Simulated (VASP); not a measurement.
# K16HCl15 (a cell with a defect) in VASP: a series of runs

Runs on K16HCl15 (a cell with a defect). Level: HSE06. Tasks: single point.

Everything below comes from runs of VASP 6.6.1. Logs are shortened: lines on timing, memory, paths and dates and some standing lists are left out, and cuts for length are marked.

### Step 1. The cell of the first run

The cell holds a defect, 32 atoms: a = 11.048 Å, b = 11.048 Å, c = 11.048 Å, α = 109.47°, β = 109.47°, γ = 109.47°.

### Step 2. Single point, HSE06

POSCAR reads:

```
K16HCl15
1.0
   -6.3783478500      6.3783478500      6.3783478500
    6.3783478500     -6.3783478500      6.3783478500
    6.3783478500      6.3783478500     -6.3783478500
K Cl H
16 15 1
Direct
    0.0000000000      0.0000000000      0.0000000000
    0.0000000000      0.2500000000      0.7500000000
    0.0000000000      0.5000000000      0.5000000000
    0.0000000000      0.7500000000      0.2500000000
    0.2500000000      0.0000000000      0.7500000000
    0.2570916880      0.2570916880      0.5000000000
    0.2566203920      0.4995232400      0.2570862240
    0.2500000000      0.7500000000      0.0000000000
    0.5000000000      0.0000000000      0.5000000000
    0.5000000000      0.2570916880      0.2570916880
    0.5000000000      0.5000000000      0.0000000000
    0.5000000000      0.7429083120      0.7429083120
    0.7500000000      0.0000000000      0.2500000000
    0.7500000000      0.2500000000      0.0000000000
    0.7429083120      0.5000000000      0.7429083120
    0.7429083120      0.7429083120      0.5000000000
    0.0000000000      0.0000000000      0.5000000000
    0.0022257070      0.2511128530      0.2511128530
    0.0000000000      0.5000000000      0.0000000000
   -0.0022257070      0.7488871470      0.7488871470
    0.2511128530      0.0022257070      0.2511128530
    0.2511128530      0.2511128530      0.0022257070
    0.2511128530      0.5000000000      0.7488871470
    0.2511128530      0.7488871470      0.5000000000
    0.5000000000      0.0000000000      0.0000000000
    0.5000000000      0.2511128530      0.7488871470
    0.5000000000      0.7488871470      0.2511128530
    0.7488871470     -0.0022257070      0.7488871470
    0.7488871470      0.2511128530      0.5000000000
    0.7488871470      0.5000000000      0.2511128530
    0.7488871470      0.7488871470     -0.0022257070
    0.5652878750      0.5660447710      0.5007568960
```

INCAR.step1 reads:

```
SYSTEM = K16HCl15
PREC = Accurate ; ENCUT = 520
EDIFF = 1E-5 ; ISMEAR = -1
SIGMA = 0.01 ; LREAL = Auto
LASPH = .True. ; NELM = 60
ALGO = Normal ; ISIF = 2
LWAVE = .True. ; LCHARG = .False.
GGA = PE ; NBANDS = 147
LUSENCCL = .False.
```

INCAR.step2 reads:

```
SYSTEM = K16HCl15
PREC = Accurate ; ENCUT = 520
EDIFF = 1E-6 ; ISMEAR = -1
SIGMA = 0.01 ; LREAL = Auto
LASPH = .True. ; NELM = 60
ALGO = Normal ; ISIF = 2
LWAVE = .False. ; LCHARG = .False.
GGA = PE ; LHFCALC = .True.
HFSCREEN = 0.2079 ; PRECFOCK = Fast
ISTART = 1 ; NBANDS = 147
LUSENCCL = .False.
```

KPOINTS reads:

```
regular mesh
0
Gamma
  1 1 1
  0 0 0
```

Potentials or basis: VASP PAW PBE potentials, release 64 (K_sv, Cl, H).

Run with:

```sh
$ cat potpaw_PBE.64/K_sv/POTCAR potpaw_PBE.64/Cl/POTCAR potpaw_PBE.64/H/POTCAR > POTCAR
$ cp INCAR.step1 INCAR
$ mpirun -np 1 vasp_gam > vasp.out
$ cp INCAR.step2 INCAR
$ mpirun -np 1 vasp_gam > vasp.out
```

OUTCAR:

```text
SYSTEM = K16HCl15
   PREC = Accurate
   ENCUT = 520
   EDIFF = 1E-6
   ISMEAR = -1
   LREAL = Auto
   LASPH = .True.
   NELM = 60
   ISIF = 2
   GGA = PE
   LHFCALC = .True.
   HFSCREEN = 0.2079
   PRECFOCK = Fast
   ISTART = 1

 ion  position               nearest neighbor table
   1  0.000  0.000  0.000-  18 3.19  20 3.19  21 3.19  28 3.19  22 3.19  31 3.19
   2  0.000  0.250  0.750-  17 3.19  19 3.19  23 3.20  29 3.20  28 3.20  22 3.20
   3  0.000  0.500  0.500-  23 3.19  24 3.19  29 3.19  30 3.19  18 3.19  20 3.19
   4  0.000  0.750  0.250-  17 3.19  19 3.19  24 3.20  30 3.20  21 3.20  31 3.20
   5  0.250  0.000  0.750-  17 3.19  25 3.19  24 3.20  26 3.20  22 3.20  20 3.20
   6  0.257  0.257  0.500-  18 3.18  21 3.18  23 3.18  26 3.18
   7  0.257  0.500  0.257-  18 3.17  22 3.18  24 3.18  27 3.18
   8  0.250  0.750  0.000-  19 3.19  25 3.19  23 3.20  27 3.20  21 3.20  20 3.20
   9  0.500  0.000  0.500-  24 3.19  26 3.19  27 3.19  29 3.19  28 3.19  21 3.19
  10  0.500  0.257  0.257-  21 3.18  22 3.18  29 3.18  30 3.18
  11  0.500  0.500  0.000-  23 3.19  26 3.19  27 3.19  30 3.19  22 3.19  31 3.19
  12  0.500  0.743  0.743-  28 3.18  31 3.18  23 3.18  24 3.18
  13  0.750  0.000  0.250-  17 3.19  25 3.19  27 3.20  29 3.20  18 3.20  31 3.20
  14  0.750  0.250  0.000-  19 3.19  25 3.19  26 3.20  30 3.20  28 3.20  18 3.20
  15  0.743  0.500  0.743-  20 3.18  31 3.18  29 3.18  26 3.18
  16  0.743  0.743  0.500-  32 2.27  28 3.18  20 3.18  30 3.18  27 3.18
  17  0.000  0.000  0.500-   2 3.19   4 3.19   5 3.19  13 3.19
  18  0.002  0.251  0.251-   7 3.17   6 3.18   1 3.19   3 3.19  13 3.20  14 3.20
  19  0.000  0.500  0.000-   2 3.19   4 3.19   8 3.19  14 3.19
  20  0.998  0.749  0.749-  15 3.18  16 3.18   1 3.19   3 3.19   5 3.20   8 3.20
  21  0.251  0.002  0.251-   6 3.18  10 3.18   1 3.19   9 3.19   4 3.20   8 3.20
  22  0.251  0.251  0.002-   7 3.18  10 3.18   1 3.19  11 3.19   5 3.20   2 3.20
  23  0.251  0.500  0.749-   6 3.18  12 3.18  11 3.19   3 3.19   2 3.20   8 3.20
  24  0.251  0.749  0.500-  12 3.18   7 3.18   9 3.19   3 3.19   5 3.20   4 3.20
  25  0.500  0.000  0.000-   5 3.19   8 3.19  13 3.19  14 3.19
  26  0.500  0.251  0.749-   6 3.18  15 3.18  11 3.19   9 3.19  14 3.20   5 3.20
  27  0.500  0.749  0.251-  16 3.18   7 3.18  11 3.19   9 3.19  13 3.20   8 3.20
  28  0.749  0.998  0.749-  12 3.18  16 3.18   1 3.19   9 3.19  14 3.20   2 3.20
  29  0.749  0.251  0.500-  10 3.18  15 3.18   3 3.19   9 3.19  13 3.20   2 3.20
  30  0.749  0.500  0.251-  10 3.18  16 3.18  11 3.19   3 3.19  14 3.20   4 3.20
  31  0.749  0.749  0.998-  12 3.18  15 3.18   1 3.19  11 3.19  13 3.20   4 3.20
  32  0.565  0.566  0.501-  16 2.27

  LATTYP: Found a body centered cubic cell.
 ALAT       =    12.7566957000

  Lattice vectors:

 A1 = (  -6.3783478500,   6.3783478500,   6.3783478500)
 A2 = (   6.3783478500,  -6.3783478500,   6.3783478500)
 A3 = (   6.3783478500,   6.3783478500,  -6.3783478500)

Analysis of symmetry for initial positions (statically):
=====================================================================
 Subroutine PRICEL returns:
 Original cell was already a primitive cell.

 Routine SETGRP: Setting up the symmetry group for a
 body centered cubic supercell.

 Subroutine GETGRP returns: Found  1 space group operations
 (whereof  1 operations were pure point group operations)
 out of a pool of 48 trial point group operations.

The static configuration has the point symmetry C_1 .

Analysis of symmetry for dynamics (positions and initial velocities):
=====================================================================
 Subroutine PRICEL returns:
 Original cell was already a primitive cell.

 Routine SETGRP: Setting up the symmetry group for a
 body centered cubic supercell.

 Subroutine GETGRP returns: Found  1 space group operations
 (whereof  1 operations were pure point group operations)
 out of a pool of 48 trial point group operations.

The dynamic configuration has the point symmetry C_1 .

 Subroutine INISYM returns: Found  1 space group operations
 (whereof  1 operations are pure point group operations),
 and found     1 'primitive' translations

----------------------------------------------------------------------------------------

                                     Primitive cell

  volume of cell :    1037.9695

  direct lattice vectors                    reciprocal lattice vectors
    -6.378347850  6.378347850  6.378347850     0.000000000  0.078390206  0.078390206
     6.378347850 -6.378347850  6.378347850     0.078390206  0.000000000  0.078390206
     6.378347850  6.378347850 -6.378347850     0.078390206  0.078390206  0.000000000

  length of vectors
    11.047622545 11.047622545 11.047622545     0.110860492  0.110860492  0.110860492

  position of ions in fractional coordinates (direct lattice)
     0.000000000  0.000000000  0.000000000
     0.000000000  0.250000000  0.750000000
     0.000000000  0.500000000  0.500000000
     0.000000000  0.750000000  0.250000000
     0.250000000  0.000000000  0.750000000
     0.257091688  0.257091688  0.500000000
[... 24 lines left out ...]
     0.748887147  0.748887147  0.997774293
     0.565287875  0.566044771  0.500756896

  ion indices of the primitive-cell ions
   primitive index   ion index
                 1           1
                 2           2
                 3           3
                 4           4
                 5           5
                 6           6
[... 24 lines left out ...]
                31          31
                32          32

----------------------------------------------------------------------------------------

 KPOINTS: regular mesh

Automatic generation of k-mesh.
 Grid dimensions read from file:
 generate k-points for:    1    1    1

 Generating k-lattice:

  Cartesian coordinates                     Fractional coordinates (reciprocal lattice)
     0.000000000  0.078390206  0.078390206     1.000000000  0.000000000  0.000000000
     0.078390206  0.000000000  0.078390206     0.000000000  1.000000000  0.000000000
     0.078390206  0.078390206  0.000000000     0.000000000  0.000000000  1.000000000

  Length of vectors
     0.110860492  0.110860492  0.110860492

  Shift w.r.t. Gamma in fractional coordinates (k-lattice)
     0.000000000  0.000000000  0.000000000

 Subroutine IBZKPT returns following result:
 ===========================================

 Found      1 irreducible k-points:

 Following reciprocal coordinates:
            Coordinates               Weight
  0.000000  0.000000  0.000000      1.000000
   k-points           NKPTS =      1   k-points in BZ     NKDIM =      1   number of bands    NBANDS=    147
   number of dos      NEDOS =    301   number of ions     NIONS =     32
   total plane-waves  NPLWV = 592704
   dimension x,y,z NGX =    84 NGY =   84 NGZ =   84
   dimension x,y,z NGXF=   168 NGYF=  168 NGZF=  168
   ions per type =              16  15   1
   NGX,Y,Z   is equivalent  to a cutoff of  12.64, 12.64, 12.64 a.u.
   NGXF,Y,Z  is equivalent  to a cutoff of  25.28, 25.28, 25.28 a.u.
 SYSTEM =  K16HCl15
   PREC   = accura    normal or accurate (medium, high low for compatibility)
   ISTART =      1    job   : 0-new  1-cont  2-samecut
   ICHARG =      0    charge: 1-file 2-atom 10-const
   ISPIN  =      1    spin polarized calculation?
   LNONCOLLINEAR =      F non collinear calculations
   LSORBIT =      F    spin-orbit coupling
   LASPH  =      T    aspherical Exc in radial PAW
   ENCUT  =  520.0 eV  38.22 Ry    6.18 a.u.  20.54 20.54 20.54*2*pi/ulx,y,z
   NELM   =     60;   NELMIN=  2; NELMDL=  0     # of ELM steps
   EDIFF  = 0.1E-05   stopping-criterion for ELM
   LREAL  =      T    real-space projection
   EDIFFG = 0.1E-04   stopping-criterion for IOM
   NSW    =      0    number of steps for IOM
   IBRION =     -1    ionic relax: 0-MD 1-quasi-New 2-CG
   NFREE  =      0    steps in history (QN), initial steepest desc. (CG)
   ISIF   =      2    stress and relaxation
   ISYM   =      3    0-nonsym 1-usesym 2-fastsym
   POTIM  = 0.5000    time-step for ionic-motion
   TEBEG  =    0.0;   TEEND  =   0.0 temperature during run
   PSTRESS=    0.0 pullay stress
   NELECT =     250.0000    total number of electrons
   NUPDOWN=      -1.0000    fix difference up-down
   EMIN   =  10.00;   EMAX   =-10.00  energy-range for DOS
   EFERMI =   0.00;   METHOD = LEGACY
   ISMEAR =    -1;   SIGMA  =   0.01  broadening in eV -4-tet -1-fermi 0-gaus
   EFERMI_NEDOS =   21; number of points for ismear=-14 and -15
   IALGO  =     38    algorithm
   IMIX   =      1    mixing-type and parameters
     AMIX     =   0.40;   BMIX     =  1.00
     AMIX_MAG =   1.60;   BMIX_MAG =  1.00
  volume/ion in A,a.u.               =      32.44       218.89
  Fermi-wavevector in a.u.,A,eV,Ry     =   1.018576  1.924829 14.115996  1.037496
  Thomas-Fermi vector in A             =   2.152041
   LORBIT       =      0    0 simple, 1 ext, 2 COOP (PROOUT), +10 PAW based schemes
   GGA     = PE    functional components
   LHFCALC =     T    Hartree Fock is set to
   PRECFOCK=fast      Normal, Fast or Accurate (Low or Medium for compatibility)
   ENCUT4O =  -1.0   cutoff for four orbital integrals eV
   NKREDX  =     1    reduce k-point grid by
   NKREDY  =     1    reduce k-point grid by
   NKREDZ  =     1    reduce k-point grid by
   AEXX    =    0.2500 exact exchange contribution
   HFSCREEN=    0.2079 screening length (either q_TF or 0.3 A-1)
   HFSCREENC=   0.2079 screening length for correlation (either q_TF or 0.3 A-1)
   ENCUTFOCK=  -1.0 apply spherical cutoff to Coloumb kernel
   IVDW    =     0    specifies the selected vdW correction
   LEPSILON=     F    determine dielectric tensor
   LRPA    =     F    only Hartree local field effects (RPA)
 non-spin polarized calculation
  energy-cutoff  :      520.00
  volume of cell :     1037.97
 maximum number of plane-waves:     13990
 NGX is ok and might be reduce to    84
  NGX = 42; NGY = 42; NGZ = 42

 number of electron     249.9999990 magnetization

 Free energy of the ion-electron system (eV)
  ---------------------------------------------------
  ext. energy  EPLUGINS =         0.00000000
  ---------------------------------------------------
  free energy    TOTEN  =      -123.02351292 eV

  energy without entropy =     -123.02351292  energy(sigma->0) =     -123.02351292

 E-fermi :  -0.7128     XC(G=0):  -6.1114

 val. band max:       -0.9516676721   @ k =   0.0000   0.0000   0.0000
 cond. band min:       3.3081653516   @ k =   0.0000   0.0000   0.0000
 fundamental gap:      4.2598330238
 Fermi energy:        -0.7128025866

 k-point     1 :       0.0000    0.0000    0.0000
  band No.  band energies     occupation
      1     -32.9453      2.00000
      2     -32.5948      2.00000
      3     -32.5895      2.00000
      4     -32.5884      2.00000
      5     -32.5821      2.00000
      6     -32.4887      2.00000
[... 129 lines left out ...]
    136       5.6898      0.00000
    137       5.6914      0.00000
 [bands above 137 left out]

------------------------ aborting loop because EDIFF is reached ----------------------------------------

  FORCE on cell =-STRESS in cart. coord.  units (eV):
  Direction    XX          YY          ZZ          XY          YZ          ZX
  --------------------------------------------------------------------------------------
  -------------------------------------------------------------------------------------
  Total       -2.6294804     -2.6216970     -0.9904117     -0.0682639     -0.0846897     -0.0733085
  in kB       -4.0587838     -4.0467696     -1.5287685     -0.1053700     -0.1307244     -0.1131566
  external PRESSURE =      -3.2114407 kB  Pullay stress =       0.0000000 kB

 VOLUME and BASIS-vectors are now :
 -----------------------------------------------------------------------------
  energy-cutoff  :      520.00
  volume of cell :     1037.97
      direct lattice vectors                 reciprocal lattice vectors
    -6.378347850  6.378347850  6.378347850     0.000000000  0.078390206  0.078390206
     6.378347850 -6.378347850  6.378347850     0.078390206  0.000000000  0.078390206
     6.378347850  6.378347850 -6.378347850     0.078390206  0.078390206  0.000000000

 POSITION                                       TOTAL-FORCE (eV/Angst)
 -----------------------------------------------------------------------------------
      0.00000      0.00000      0.00000        -0.053321     -0.052960     -0.013078
      6.37835      3.18917     -3.18917        -0.007836     -0.000131     -0.039134
      6.37835      0.00000      0.00000         0.052988     -0.051576     -0.011795
      6.37835     -3.18917      3.18917         0.007891     -0.000086     -0.038791
      3.18917      6.37835     -3.18917        -0.000455     -0.007935     -0.039101
      3.18917      3.18917      0.09047         0.000965      0.001042     -0.208921
[... 24 lines left out ...]
      6.36415      6.36415      3.18917        -0.010964     -0.010379     -0.016063
      3.19883      3.18917      4.02203        -0.002637      0.000427     -1.192872
 -----------------------------------------------------------------------------------
    total drift:                                0.000319      0.003098      0.001226

  FREE ENERGIE OF THE ION-ELECTRON SYSTEM (eV)
  ---------------------------------------------------
  free  energy   TOTEN  =      -123.0235129195 eV

  energy  without entropy=     -123.0235129195  energy(sigma->0) =     -123.02351292
```

It took 5.6 min on 1 × NVIDIA H100 80GB with 1 thread of Intel Xeon Platinum 8481C at 2.70GHz (Sapphire Rapids), shared host; peak memory 1.7 GiB.

What came out:

```
Free energy            : -123.0235 eV
Pressure               : -0.3 GPa
Largest force          : 1.193 eV/Å
Band gap on the k mesh : 4.26 eV
```

Forces on the atoms (eV/Å):
```
K   -0.053 -0.053 -0.013
K   -0.008  0.000 -0.039
K    0.053 -0.052 -0.012
K    0.008  0.000 -0.039
K    0.000 -0.008 -0.039
K    0.001  0.001 -0.209
K    0.002 -0.016  0.152
K    0.000  0.001  0.002
K   -0.053  0.053 -0.013
K   -0.021  0.000  0.139
K    0.053  0.051 -0.012
K    0.017  0.000  0.141
K    0.000  0.008 -0.040
K   -0.001 -0.001  0.002
K    0.002  0.018  0.140
K    0.000 -0.001  0.645
Cl   0.000  0.000  0.123
Cl   0.000  0.083  0.042
Cl   0.000  0.000  0.001
Cl   0.000  0.116  0.039
Cl   0.084 -0.001  0.046
Cl   0.012  0.013 -0.017
Cl  -0.084 -0.001  0.044
Cl  -0.011  0.010 -0.017
Cl   0.001  0.000  0.002
Cl   0.000 -0.084  0.045
Cl   0.000 -0.116  0.036
Cl   0.117  0.000  0.040
Cl   0.012 -0.013 -0.016
Cl  -0.115  0.000  0.037
Cl  -0.011 -0.010 -0.016
H   -0.003  0.000 -1.193
```

Caveat: the k points lie up to 0.70 Å⁻¹ apart; the PAW data sets were made with another functional, which shifts forces and pressure a little.

### Step 3. Single point, HSE06

Changes to POSCAR since step 2:

```diff
@@ -14,3 +14,3 @@
     0.2570916880      0.2570916880      0.5000000000
-    0.2566203920      0.4995232400      0.2570862240
+    0.2573273360      0.5002383800      0.2570944200
     0.2500000000      0.7500000000      0.0000000000
@@ -39,2 +39,2 @@
     0.7488871470      0.7488871470     -0.0022257070
-    0.5652878750      0.5660447710      0.5007568960
+    0.4673560620      0.4669776140      0.4996215520
```

INCAR.step1 reads:

```
PREC = Accurate
ENCUT = 520
EDIFF = 1E-5
ISMEAR = -1
SIGMA = 0.01
LREAL = Auto
LASPH = T
NELM = 60
ALGO = Normal
ISIF = 2
LWAVE = T
LCHARG = F
NBANDS = 147
GGA = PE
LUSENCCL = F
```

INCAR.step2 reads:

```
PREC = Accurate
ENCUT = 520
EDIFF = 1E-6
ISMEAR = -1
SIGMA = 0.01
LREAL = Auto
LASPH = T
NELM = 60
ALGO = Normal
ISIF = 2
LWAVE = F
LCHARG = F
GGA = PE
LHFCALC = T
HFSCREEN = 0.2079
PRECFOCK = Fast
NBANDS = 147
ISTART = 1
LUSENCCL = F
```

KPOINTS reads:

```
regular mesh
0
Gamma
  1 1 1
```

Potentials or basis: VASP PAW PBE potentials, release 64 (K_sv, Cl, H).

Run with:

```sh
$ cat potpaw_PBE.64/K_sv/POTCAR potpaw_PBE.64/Cl/POTCAR potpaw_PBE.64/H/POTCAR > POTCAR
$ cp INCAR.step1 INCAR
$ mpirun -np 1 vasp_gam > vasp.out
$ cp INCAR.step2 INCAR
$ mpirun -np 1 vasp_gam > vasp.out
```

Wall time 5.2 min (1 × NVIDIA H100 80GB with 1 thread of Intel Xeon Platinum 8481C at 2.70GHz (Sapphire Rapids), shared host); peak memory 1.7 GiB.

It converged, with:

```
Free energy            : -123.3169 eV
Pressure               : -0.4 GPa
Largest force          : 0.354 eV/Å
Band gap on the k mesh : 4.45 eV
```

Forces on the atoms (eV/Å):
```
K    0.028  0.028  0.007
K   -0.002  0.000  0.020
K   -0.028  0.027  0.006
K    0.002  0.000  0.020
K    0.000 -0.002  0.020
K   -0.001 -0.001 -0.044
K   -0.001  0.002 -0.081
K    0.000  0.000 -0.001
K    0.028 -0.028  0.007
K    0.003  0.000 -0.075
K   -0.028 -0.027  0.006
K   -0.001  0.000 -0.074
K    0.000  0.002  0.021
K    0.000  0.000 -0.001
K   -0.001 -0.002 -0.074
K   -0.001  0.001  0.090
Cl   0.000  0.000 -0.060
Cl   0.000 -0.057 -0.022
Cl   0.000  0.000  0.000
Cl   0.000 -0.046 -0.022
Cl  -0.058  0.000 -0.024
Cl   0.001  0.001  0.009
Cl   0.057  0.000 -0.022
Cl  -0.002  0.002  0.009
Cl  -0.001  0.000 -0.001
Cl   0.000  0.057 -0.023
Cl   0.000  0.046 -0.020
Cl  -0.046  0.000 -0.022
Cl   0.001 -0.001  0.009
Cl   0.046  0.000 -0.021
Cl  -0.002 -0.002  0.009
H    0.003  0.000  0.354
```

Levels at points of the mesh, in eV from the valence-band top:
```csv
k point,band 121,band 122,band 123,band 124,band 125,band 126,band 127,band 128,band 129,band 130
"(0.00, 0.00, 0.00)",-2.23,-2.04,-2.04,-2.04,0.00,4.45,5.89,5.92,5.92,5.93
```

Caveat: the k points lie up to 0.70 Å⁻¹ apart; the PAW data sets were made with another functional, which shifts forces and pressure a little.

[end of part 1 of 3]
